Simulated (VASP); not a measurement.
# Cs3ZnBr5 (I4/mcm) in VASP: electric field gradients with LDA

Aim: the electric field gradients of Cs3ZnBr5 with LDA.

Program: VASP 6.6.1. These are calculated values, not measurements. Logs are shortened: lines on timing, memory, paths and dates and some standing lists are left out, and cuts for length are marked.

## (1) The crystal as given

Symmetry: I4/mcm, No. 140, tetragonal system. The conventional cell has a = 9.699 Å, b = 9.699 Å, c = 15.202 Å, α = 90.00°, β = 90.00°, γ = 90.00°. Around Cs (site symmetry m2m) lie 8 Br at 3.60 to 3.78 Å. Around Cs (site symmetry 422) lie 10 Br at 3.80 to 4.00 Å. Around Zn (site symmetry -42m) lie 4 Br at 2.41 Å. Br (site symmetry 4/m) is surrounded by 6 Cs at 3.64 to 3.80 Å. Br (site symmetry m) has 1 Zn at 2.41 Å as nearest neighbours.

The cell comes from a database or a generator and needn't be the stable form of this composition.

## (2) Electric field gradients, LDA

Contents of INCAR:

```
SYSTEM = Cs3ZnBr5
PREC = Accurate
ENCUT = 520
EDIFF = 1E-8
ISMEAR = -1
SIGMA = 0.02
LREAL = Auto
LASPH = .TRUE.
NELM = 100
ALGO = Normal
ISIF = 2
LWAVE = .FALSE.
LCHARG = .FALSE.
GGA = CA
LEFG = .TRUE.
NBANDS = 89
```

Contents of KPOINTS:

```
regular mesh
0
G
  4 4 4
  0 0 0
```

Contents of POSCAR:

```
Cs3ZnBr5
1.0
   -4.8493202300      4.8493202300      7.6010472700
    4.8493202300     -4.8493202300      7.6010472700
    4.8493202300      4.8493202300     -7.6010472700
Cs Zn Br
6 2 10
Direct
    0.1608655200      0.3391344800      0.5000000000
    0.8391344800      0.6608655200      0.5000000000
    0.6608655200      0.1608655200      0.8217310400
    0.3391344800      0.8391344800      0.1782689600
    0.7500000000      0.7500000000      0.0000000000
    0.2500000000      0.2500000000      0.0000000000
    0.7500000000      0.2500000000      0.5000000000
    0.2500000000      0.7500000000      0.5000000000
    0.0000000000      0.0000000000      0.0000000000
    0.5000000000      0.5000000000      0.0000000000
    0.2025610500      0.9853492000      0.5000000000
    0.4853492000      0.7025610500      0.5000000000
    0.7025610500      0.2025610500      0.2172118500
    0.9853492000      0.4853492000      0.7827881500
    0.7974389500      0.0146508000      0.5000000000
    0.5146508000      0.2974389500      0.5000000000
    0.2974389500      0.7974389500      0.7827881500
    0.0146508000      0.5146508000      0.2172118500
```

Potentials or basis: VASP PAW LDA potentials, release 64 (Cs_sv, Zn, Br).

Command:

```
$ cat potpaw_LDA.64/Cs_sv/POTCAR potpaw_LDA.64/Zn/POTCAR potpaw_LDA.64/Br/POTCAR > POTCAR
$ mpirun -np 1 vasp_std > vasp.out
```

OUTCAR:

```text
SYSTEM = Cs3ZnBr5
   PREC = Accurate
   ENCUT = 520
   EDIFF = 1E-8
   ISMEAR = -1
   LREAL = Auto
   LASPH = .TRUE.
   NELM = 100
   ISIF = 2
   GGA = CA

 ion  position               nearest neighbor table
   1  0.161  0.339  0.500-
   2  0.839  0.661  0.500-
   3  0.661  0.161  0.822-
   4  0.339  0.839  0.178-
   5  0.750  0.750  0.000-
   6  0.250  0.250  0.000-
   7  0.750  0.250  0.500-  14 2.41  15 2.41  16 2.41  13 2.41
   8  0.250  0.750  0.500-  11 2.41  12 2.41  18 2.41  17 2.41
   9  0.000  0.000  0.000-
  10  0.500  0.500  0.000-
  11  0.203  0.985  0.500-   8 2.41
  12  0.485  0.703  0.500-   8 2.41
  13  0.703  0.203  0.217-   7 2.41
  14  0.985  0.485  0.783-   7 2.41
  15  0.797  0.015  0.500-   7 2.41
  16  0.515  0.297  0.500-   7 2.41
  17  0.297  0.797  0.783-   8 2.41
  18  0.015  0.515  0.217-   8 2.41

  LATTYP: Found a body centered tetragonal cell.
 ALAT       =     9.6986404600
 C/A-ratio  =     1.5674459325

  Lattice vectors:

 A1 = (  -4.8493202300,   4.8493202300,   7.6010472700)
 A2 = (   4.8493202300,  -4.8493202300,   7.6010472700)
 A3 = (   4.8493202300,   4.8493202300,  -7.6010472700)

Analysis of symmetry for initial positions (statically):
=====================================================================
 Subroutine PRICEL returns:
 Original cell was already a primitive cell.

 Routine SETGRP: Setting up the symmetry group for a
 body centered tetragonal supercell.

 Subroutine GETGRP returns: Found 16 space group operations
 (whereof  8 operations were pure point group operations)
 out of a pool of 16 trial point group operations.

The static configuration has the point symmetry C_4h.
 The point group associated with its full space group is D_4h.

Analysis of symmetry for dynamics (positions and initial velocities):
=====================================================================
 Subroutine PRICEL returns:
 Original cell was already a primitive cell.

 Routine SETGRP: Setting up the symmetry group for a
 body centered tetragonal supercell.

 Subroutine GETGRP returns: Found 16 space group operations
 (whereof  8 operations were pure point group operations)
 out of a pool of 16 trial point group operations.

The dynamic configuration has the point symmetry C_4h.
 The point group associated with its full space group is D_4h.

 Subroutine INISYM returns: Found 16 space group operations
 (whereof  8 operations are pure point group operations),
 and found     1 'primitive' translations

----------------------------------------------------------------------------------------

                                     Primitive cell

  volume of cell :     714.9821

  direct lattice vectors                    reciprocal lattice vectors
    -4.849320230  4.849320230  7.601047270     0.000000000  0.103107235  0.065780409
     4.849320230 -4.849320230  7.601047270     0.103107235  0.000000000  0.065780409
     4.849320230  4.849320230 -7.601047270     0.103107235  0.103107235  0.000000000

  length of vectors
    10.237564798 10.237564798 10.237564798     0.122303574  0.122303574  0.145815650

  position of ions in fractional coordinates (direct lattice)
     0.160865520  0.339134480  0.500000000
     0.839134480  0.660865520  0.500000000
     0.660865520  0.160865520  0.821731040
     0.339134480  0.839134480  0.178268960
     0.750000000  0.750000000  0.000000000
     0.250000000  0.250000000  0.000000000
[... 10 lines left out ...]
     0.297438950  0.797438950  0.782788150
     0.014650800  0.514650800  0.217211850

  ion indices of the primitive-cell ions
   primitive index   ion index
                 1           1
                 2           2
                 3           3
                 4           4
                 5           5
                 6           6
[... 10 lines left out ...]
                17          17
[... 64 lines left out ...]
   NSW    =      0    number of steps for IOM
   IBRION =     -1    ionic relax: 0-MD 1-quasi-New 2-CG
   NFREE  =      0    steps in history (QN), initial steepest desc. (CG)
   ISIF   =      2    stress and relaxation
   ISYM   =      2    0-nonsym 1-usesym 2-fastsym
   POTIM  = 0.5000    time-step for ionic-motion
   TEBEG  =    0.0;   TEEND  =   0.0 temperature during run
   PSTRESS=    0.0 pullay stress
   NELECT =     148.0000    total number of electrons
   NUPDOWN=      -1.0000    fix difference up-down
   EMIN   =  10.00;   EMAX   =-10.00  energy-range for DOS
   EFERMI =   0.00;   METHOD = LEGACY
   ISMEAR =    -1;   SIGMA  =   0.02  broadening in eV -4-tet -1-fermi 0-gaus
   EFERMI_NEDOS =   21; number of points for ismear=-14 and -15
   IALGO  =     38    algorithm
   IMIX   =      4    mixing-type and parameters
     AMIX     =   0.40;   BMIX     =  1.00
     AMIX_MAG =   1.60;   BMIX_MAG =  1.00
  volume/ion in A,a.u.               =      39.72       268.05
  Fermi-wavevector in a.u.,A,eV,Ry     =   0.968420  1.830048 12.760047  0.937837
  Thomas-Fermi vector in A             =   2.098388
   LORBIT       =      0    0 simple, 1 ext, 2 COOP (PROOUT), +10 PAW based schemes
   GGA     = CA    functional components
   LHFCALC =     F    Hartree Fock is set to
   AEXX    =    0.0000 exact exchange contribution
   IVDW    =     0    specifies the selected vdW correction
   LEPSILON=     F    determine dielectric tensor
   LRPA    =     F    only Hartree local field effects (RPA)
 non-spin polarized calculation
  energy-cutoff  :      520.00
  volume of cell :      714.98
 maximum number of plane-waves:     19304
 NGX is ok and might be reduce to    80
   NGX = 39   NGY = 39   NGZ = 39

 number of electron     147.9999986 magnetization

 Free energy of the ion-electron system (eV)
  ---------------------------------------------------
  ext. energy  EPLUGINS =         0.00000000
  ---------------------------------------------------
  free energy    TOTEN  =       -58.49159814 eV

  energy without entropy =      -58.49159814  energy(sigma->0) =      -58.49159814

 E-fermi :  -0.4519     XC(G=0):  -8.0212

 val. band max:       -0.8906408778   @ k =   0.5000   0.5000   0.5000
 cond. band min:       2.5466325324   @ k =   0.0000   0.0000   0.0000
 fundamental gap:      3.4372734103
 Fermi energy:        -0.4519082255

 k-point     1 :       0.0000    0.0000    0.0000
  band No.  band energies     occupation
      1     -20.6435      2.00000
      2     -20.6420      2.00000
      3     -20.5616      2.00000
      4     -20.5469      2.00000
      5     -20.5354      2.00000
      6     -20.5354      2.00000
[... 1146 lines left out ...]
     85       4.9724      0.00000
     86       5.2321      0.00000
 [bands above 86 left out]

------------------------ aborting loop because EDIFF is reached ----------------------------------------

  FORCE on cell =-STRESS in cart. coord.  units (eV):
  Direction    XX          YY          ZZ          XY          YZ          ZX
  --------------------------------------------------------------------------------------
  -------------------------------------------------------------------------------------
  Total       -7.8826806     -7.8826806     -7.8766436      0.0000000      0.0000000     -0.0000000
  in kB      -17.6640124    -17.6640124    -17.6504842      0.0000000      0.0000000     -0.0000000
  external PRESSURE =     -17.6595030 kB  Pullay stress =       0.0000000 kB

 VOLUME and BASIS-vectors are now :
 -----------------------------------------------------------------------------
  energy-cutoff  :      520.00
  volume of cell :      714.98
      direct lattice vectors                 reciprocal lattice vectors
    -4.849320230  4.849320230  7.601047270     0.000000000  0.103107235  0.065780409
     4.849320230 -4.849320230  7.601047270     0.103107235  0.000000000  0.065780409
     4.849320230  4.849320230 -7.601047270     0.103107235  0.103107235  0.000000000

 POSITION                                       TOTAL-FORCE (eV/Angst)
 -----------------------------------------------------------------------------------
      3.28914      1.56018      0.00000        -0.030379      0.030379     -0.000000
      1.56018      3.28914      7.60105         0.030379     -0.030379     -0.000000
      1.56018      6.40950      0.00000         0.030379      0.030379     -0.000000
      3.28914     -1.56018      7.60105        -0.030379     -0.030379     -0.000000
      0.00000      0.00000     11.40157        -0.000000      0.000000     -0.000000
      0.00000      0.00000      3.80052        -0.000000      0.000000     -0.000000
[... 10 lines left out ...]
      6.22065      1.37133      2.37221        -0.109156     -0.109156      0.057553
      3.47799     -1.37133      2.37221         0.109156      0.109156      0.057553
 -----------------------------------------------------------------------------------
    total drift:                                0.000000      0.000000      0.000000

  FREE ENERGIE OF THE ION-ELECTRON SYSTEM (eV)
  ---------------------------------------------------
  free  energy   TOTEN  =       -58.4915981397 eV

  energy  without entropy=      -58.4915981396  energy(sigma->0) =      -58.49159814

 Electric field gradients (V/A^2)
---------------------------------------------------------------------
 ion       V_xx      V_yy      V_zz      V_xy      V_xz      V_yz
---------------------------------------------------------------------
   1     -13.260   -13.260    26.519   -40.527    -0.000    -0.000
   2     -13.260   -13.260    26.519   -40.527    -0.000    -0.000
   3     -13.259   -13.259    26.519    40.527    -0.000    -0.000
   4     -13.259   -13.259    26.519    40.527    -0.000    -0.000
   5      15.729    15.729   -31.457    -0.001    -0.000    -0.000
   6      15.729    15.729   -31.457    -0.001    -0.000    -0.000
[... 10 lines left out ...]
  17      -4.045    -4.045     8.089   104.614  -115.979  -115.979
  18      -4.045    -4.045     8.090   104.614   115.979   115.979
---------------------------------------------------------------------

 Electric field gradients after diagonalization (V/A^2)
 (convention: |V_zz| > |V_xx| > |V_yy|)
----------------------------------------------------------------------
 ion       V_xx      V_yy      V_zz     asymmetry (V_yy - V_xx)/ V_zz
----------------------------------------------------------------------
   1      27.267    26.519   -53.787       0.014
   2      27.267    26.519   -53.787       0.014
   3      27.267    26.519   -53.786       0.014
   4      27.267    26.519   -53.786       0.014
   5      15.729    15.728   -31.457       0.000
   6      15.729    15.728   -31.457       0.000
[... 10 lines left out ...]
  17    -116.083  -108.659   224.742       0.033
  18    -116.083  -108.659   224.742       0.033
----------------------------------------------------------------------

           NMR quadrupolar parameters

 Cq : quadrupolar parameter    Cq=e*Q*V_zz/h
 eta: asymmetry parameters     (V_yy - V_xx)/ V_zz
 Q  : nuclear electric quadrupole moment in mb (millibarn)
----------------------------------------------------------------------
 ion       Cq(MHz)       eta       Q (mb)
----------------------------------------------------------------------
   1      -0.130       0.014       1.000
   2      -0.130       0.014       1.000
   3      -0.130       0.014       1.000
   4      -0.130       0.014       1.000
   5      -0.076       0.000       1.000
   6      -0.076       0.000       1.000
[... 10 lines left out ...]
  17       0.543       0.033       1.000
  18       0.543       0.033       1.000
----------------------------------------------------------------------
```

It took 36 min on 1 thread of Intel Xeon Platinum 8488C (Sapphire Rapids), shared host; peak memory 1 GiB.

What came out:

- Free energy: -58.4916 eV
- Pressure: -1.8 GPa
- Largest force: 0.165 eV/Å
- Band gap on the k mesh: 3.44 eV, indirect (least direct gap 3.46 eV)

Forces on the atoms (eV/Å):
```
Cs  -0.030  0.030  0.000
Cs   0.030 -0.030  0.000
Cs   0.030  0.030  0.000
Cs  -0.030 -0.030  0.000
Cs   0.000  0.000  0.000
Cs   0.000  0.000  0.000
Zn   0.000  0.000  0.000
Zn   0.000  0.000  0.000
Br   0.000  0.000  0.000
Br   0.000  0.000  0.000
Br  -0.109  0.109 -0.058
Br   0.109 -0.109 -0.058
Br   0.109  0.109 -0.058
Br  -0.109 -0.109 -0.058
Br   0.109 -0.109  0.058
Br  -0.109  0.109  0.058
Br  -0.109 -0.109  0.058
Br   0.109  0.109  0.058
```

Levels at points of the mesh, in eV from the valence-band top:
```
           k point  band 72  band 73  band 74  band 75  band 76  band 77
(0.00, 0.00, 0.00)    -0.07    -0.03    -0.03     3.44     4.60     5.42
(0.50, 0.00, 0.00)    -0.18    -0.15    -0.15     4.32     4.32     5.29
(0.50, 0.50, 0.00)    -0.10    -0.06    -0.02     4.28     4.39     5.10
(0.50, 0.50, 0.50)    -0.08    -0.08     0.00     4.37     4.45     4.96
```

Electric field gradients, principal values (V/Å²):
```csv
atom,Vxx,Vyy,Vzz
1 Cs,26.519,27.267,-53.787
2 Cs,26.519,27.267,-53.787
3 Cs,26.519,27.267,-53.786
4 Cs,26.519,27.267,-53.786
5 Cs,15.728,15.729,-31.457
6 Cs,15.728,15.729,-31.457
7 Zn,2.915,2.921,-5.837
8 Zn,2.915,2.921,-5.837
9 Br,-3.502,-3.502,7.004
10 Br,-3.502,-3.502,7.004
11 Br,-108.659,-116.083,224.742
12 Br,-108.659,-116.083,224.742
13 Br,-108.659,-116.083,224.742
14 Br,-108.659,-116.083,224.742
15 Br,-108.659,-116.083,224.742
16 Br,-108.659,-116.083,224.742
17 Br,-108.659,-116.083,224.742
18 Br,-108.659,-116.083,224.742
```

Caveat: spin-orbit coupling is left out, which moves the levels of the heavy elements.
